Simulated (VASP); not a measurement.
Crystal: NaHg2.

```
CELL_PARAMETERS angstrom
5.09518 0.00000 0.00000
-2.54759 4.41255 0.00000
0.00000 0.00000 3.27291
ATOMIC_POSITIONS crystal
Hg 0.66667 0.33333 0.50000
Hg 0.33333 0.66667 0.50000
Na 0.00000 0.00000 0.00000
```

The cell isn't the ideal one: volume scaled by 1.04.

```yaml
Program: VASP 6.6.1
Task: relaxation of cell and atoms
Functional: PBEsol
Potentials_or_basis: VASP PAW PBE potentials, release 64 (Hg, Na_pv)
Cutoff: 600 eV
k_mesh: 6 × 6 × 8
Occupations: methfessel-paxton, width 0.2 eV
Spin: no spin polarisation
```

At the start: pressure -1.2 GPa; volume 24.53 Å³/atom.

Q: Where does the relaxation end?

A: Over 4 steps the energy falls by 4.3 meV/atom and the volume is 23.42 Å³/atom (-4.5 %); space group P6/mmm (No. 191, to 0.05 Å).

The path:
| step | energy change (eV) | largest force (eV/Å) | pressure (GPa) | volume (Å³) |
| --- | --- | --- | --- | --- |
| 1 | 0.0000 | 0.0000 | -1.21 | 73.58 |
| 2 | -0.0121 | 0.0000 | -0.05 | 70.60 |
| 3 | -0.0129 | 0.0000 | 0.12 | 70.14 |
| 4 | -0.0130 | 0.0000 | 0.04 | 70.27 |

Final structure:
```yaml
crystal:
  lattice:
    - [5.03885, 0.00000, 0.00000]
    - [-2.51942, 4.36377, 0.00000]
    - [0.00000, 0.00000, 3.19577]
  atoms:
    - { symbol: Hg, position: [0.66667, 0.33333, 0.50000] }
    - { symbol: Hg, position: [0.33333, 0.66667, 0.50000] }
    - { symbol: Na, position: [0.00000, 0.00000, 0.00000] }
```

Caveat: the PAW data sets were made with another functional, which shifts forces and pressure a little.

The PBEsol cell relaxation behind this (3 atoms in its input) took 2.7 min on one MPI rank of Intel Xeon 6975P-C (Granite Rapids). The host was shared, so the time is rough.
